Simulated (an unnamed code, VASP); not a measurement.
# SnS2 (Berndtite-2T) in two plane-wave programs, part 3 of 3

Wanted: the spread between two codes on one cell, functional and k mesh. The cell is taken from a series of runs on this material, whose earlier steps may have relaxed, scaled, displaced or heated it; both programs get it as it stands.

VASP 6.6.1 and the unnamed code.

So far: The starting structure; the unnamed code: dielectric response, LDA; VASP: dielectric response, LDA; Differences.

## (5) VASP: dielectric response, PBEsol

Level of this step: PBEsol; plane waves and PAW (Sn_d, S) (VASP).

The response to a field tests empty states and converges slowly with the mesh. The cell compared in this pair holds 70.03 Å³, against 67.30 Å³ for the pair before.

Input file INCAR:

```
SYSTEM = SnS2
PREC = Accurate
ENCUT = 400
EDIFF = 1E-08
NELM = 120
ISMEAR = 0
SIGMA = 0.01
LREAL = .FALSE.
ALGO = Normal
GGA = PS
NBANDS = 19
LORBIT = 11
LWAVE = .FALSE.
LCHARG = .FALSE.
ISIF = 2
LEPSILON = .TRUE.
LASPH = .TRUE.
GGA_COMPAT = .FALSE.
EFERMI = MIDGAP
KPAR = 2
```

Input file POSCAR:

```
SnS2
1.0
    3.6515782186      0.0000000000      0.0000000000
   -1.8257891093      3.1623595012      0.0000000000
    0.0000000000      0.0000000000      6.0642702017
Sn S
1 2
Direct
    0.0000000000      0.0000000000      0.0000000000
    0.3333333333      0.6666666667      0.2429613737
    0.6666666667      0.3333333333      0.7570386263
```

Input file KPOINTS:

```
Automatic mesh
0
Gamma
7 7 4
0 0 0
```

The projector-augmented-wave data sets are Sn_d and S (PBE family, release 64).

Started as:

```console
$ mpirun -np 2 vasp_std
```

Numbers of over 12 decimals in the logs are rounded to 6 here.

Output:

```text
[banner, memory and clock lines left out]
running    2 mpi-ranks, on    1 nodes
[...]
|                                                                             |
|               ----> ADVICE to this user running VASP <----                  |
|                                                                             |
|     You enforced a specific xc type in the INCAR file but a different       |
|     [... a line on the potential file left out ...]
|     I HOPE YOU KNOW WHAT YOU ARE DOING!                                     |
|                                                                             |

 LDA part: xc-table for (Slater+PW92), standard interpolation
 POSCAR, INCAR and KPOINTS ok, starting setup
[...]
entering main loop
       N       E                     dE             d eps       ncg     rms          rms(c)
DAV:   1     0.184482933792E+03    0.18448E+03   -0.10926E+04  1091   0.136E+03
DAV:   2     0.609979925351E+01   -0.17838E+03   -0.17293E+03  1145   0.348E+02
[...]
RMM:  13    -0.157908978969E+01    0.33347E-06    0.28424E-07  4067   0.218E-04    0.144E-05
RMM:  14    -0.157909000395E+01   -0.21427E-06    0.26637E-07  2466   0.145E-04    0.741E-06
 change of polarisation eV/A/(eV/A) component  2 :    -0.706     2.948    -0.000
 dielectric tensor                  component  2 :    -1.823     8.618    -0.000
 Linear response to external field, progress :
  Direction:   3
       N       E                     dE             d eps       ncg     rms          rms(c)
RMM:   1    -0.653002694288E+00   -0.65300E+00    0.27809E-01  1556   0.903E+00
RMM:   2    -0.135592740813E+01   -0.70292E+00   -0.18095E-01  2143   0.222E+00    0.295E+00
RMM:   3    -0.924818565646E+00    0.43111E+00   -0.48878E-01  1940   0.266E+00    0.101E+00
RMM:   4    -0.924557593947E+00    0.26097E-03   -0.38495E-02  2059   0.952E-01    0.614E-01
[...]
RMM:  16    -0.956271067424E+00    0.14061E-06    0.51661E-06   892   0.142E-04    0.206E-05
RMM:  17    -0.956270886811E+00    0.18061E-06   -0.20127E-06   758   0.142E-04    0.138E-05
RMM:  18    -0.956270859395E+00    0.27416E-07    0.41111E-06   676   0.141E-04    0.734E-06
 change of polarisation eV/A/(eV/A) component  3 :    -0.106    -0.179     1.778
 dielectric tensor                  component  3 :    -0.274    -0.462     5.595
 Born effective charges drift removed
```

Parts of OUTCAR (step 5):

```text
  Total       -0.0229377     -0.0229377     -0.0100016     -0.0000000      0.0000000     -0.0000000
  in kB       -0.5247947     -0.5247947     -0.2288293     -0.0000000      0.0000000     -0.0000000
  external PRESSURE =      -0.4261396 kB  Pullay stress =       0.0000000 kB

 POSITION                                       TOTAL-FORCE (eV/Angst)
 -----------------------------------------------------------------------------------
      0.00000      0.00000      0.00000        -0.000000      0.000000     -0.000000
     -0.00000      2.10824      1.47338         0.000000     -0.000000      0.002958
      1.82579      1.05412      4.59089        -0.000000      0.000000     -0.002958
 -----------------------------------------------------------------------------------
    total drift:                                0.000000     -0.000000     -0.000000

 MACROSCOPIC STATIC DIELECTRIC TENSOR (including local field effects in DFT)
 ------------------------------------------------------
           8.617554    -0.000000     0.000000
          -0.000000     8.617554     0.000000
          -0.000000     0.000000     5.595210
 ------------------------------------------------------

[... 1 part as in an earlier step ...]

[... 1 further part left out ...]
```

## (6) the unnamed code: dielectric response, PBEsol

The same cell, functional and mesh now go to the unnamed code, which takes its cutoff from its data sets.

The cell is taken from a series of runs on this material, whose earlier steps may have relaxed, scaled, displaced or heated it; both programs get it as it stands.

Input file input.yaml:

```yaml
crystal:
  lattice:
    - [3.6515782186, 0.0, 0.0]
    - [-1.8257891093, 3.1623595012, 0.0]
    - [0.0, 0.0, 6.0642702017]
  atoms:
    - { symbol: Sn, position: [0.0, 0.0, 0.0] }
    - { symbol: S, position: [0.3333333333, 0.6666666667, 0.2429613737] }
    - { symbol: S, position: [0.6666666667, 0.3333333333, 0.7570386263] }
kpoints:
  mp_grid: { grid: [7, 7, 4] }
scf:
  occupations: { method: fixed }
hamiltonian:
  xc: pbesol
  pseudopotentials: { kind: paw, paw: { folder: soft_1 }, xc_functional: pbe }
dielectric: {}
```

Started as:

```console
$ dft run input.yaml --threads 4 --pin off --max-ram 8192MiB --backend cpu --events-out ev --progress --plain --runs-dir out
```

Output:

```text
[...]
Crystal: 3 atoms, lattice volume = 70.028 Å³
Basis set: ecut = 420 eV, 1341 PW (Γ), exchange–correlation on 50×50×90 points (8 copies of the dense FFT grid, shifted against one another)
Bands: 17, of which v1, the nominal top of the filled ones, is band 13 counted from 1 (12 counted from 0)
Symmetry: 12 space group operations
k-points: 60 of 196 (irreducible under 2 space group operations, time reversal used)
[...]
Born effective charges Z* (e; rows j = field, columns β = displacement):
    site 0:
         4.88878   -0.00000    0.00000
         0.00000    4.88878    0.00000
         0.00000    0.00000    1.65372
    site 1:
        -2.44439    0.00000   -0.00000
         0.00000   -2.44439   -0.00000
        -0.00000   -0.00000   -0.82686
    site 2:
        -2.44439    0.00000   -0.00000
        -0.00000   -2.44439   -0.00000
        -0.00000   -0.00000   -0.82686
  Z* charge neutrality: 3.526e-3 e pre-enforcement
[...]
[key lines of the parts left out:]
SCF converged after 11 iterations
Free energy (F): -7720.900844 eV
Fermi energy:    5.949021 eV
```

It took 88 s on 4 threads of Intel Xeon at 2.50GHz (Skylake/Cascade Lake), shared host; peak memory 0.98 GiB.

## (7) Comparison

What differs besides the data sets and the points named for the pairs above, as far as they apply: the unnamed code makes its cores anew for this functional, VASP keeps those of its PBE data sets. Total energies have different zeros and are not compared.

Compared:

| quantity | unnamed code | VASP | difference |
| --- | --- | --- | --- |
| ε∞ xx | 8.42 | 8.62 | -2.31 % |
| ε∞ yy | 8.42 | 8.62 | -2.31 % |
| ε∞ zz | 5.56 | 5.60 | -0.56 % |

## (8) Outcome

```json
{"difference in ε∞ xx (dielectric response, LDA)": "-2.2 %", "difference in ε∞ xx (dielectric response, PBEsol)": "-2.3 %"}
```

What this shows: The difference in ε∞ xx is -2.3 % (dielectric response, PBEsol), within the 5 % picked in this series as the mark of a large difference. Such differences can come from data sets, numerical settings and the points named under the comparisons, not from the functional's error against experiment.

[Lines on the potential files, build, host, timing and source positions are cut from VASP's logs without a mark.]

[Logs are printed without paths, hosts, clocks, repeated set-up lines and the standing remarks that a program may print on its own settings, such as how far it seeks lower states.]

[Hosts, paths, dates, database ids (printed as entryN), source tags and the programs' standing remarks are cut or masked in the printed files.]

[VASP runs that did not converge can be left out without a line of their own.]
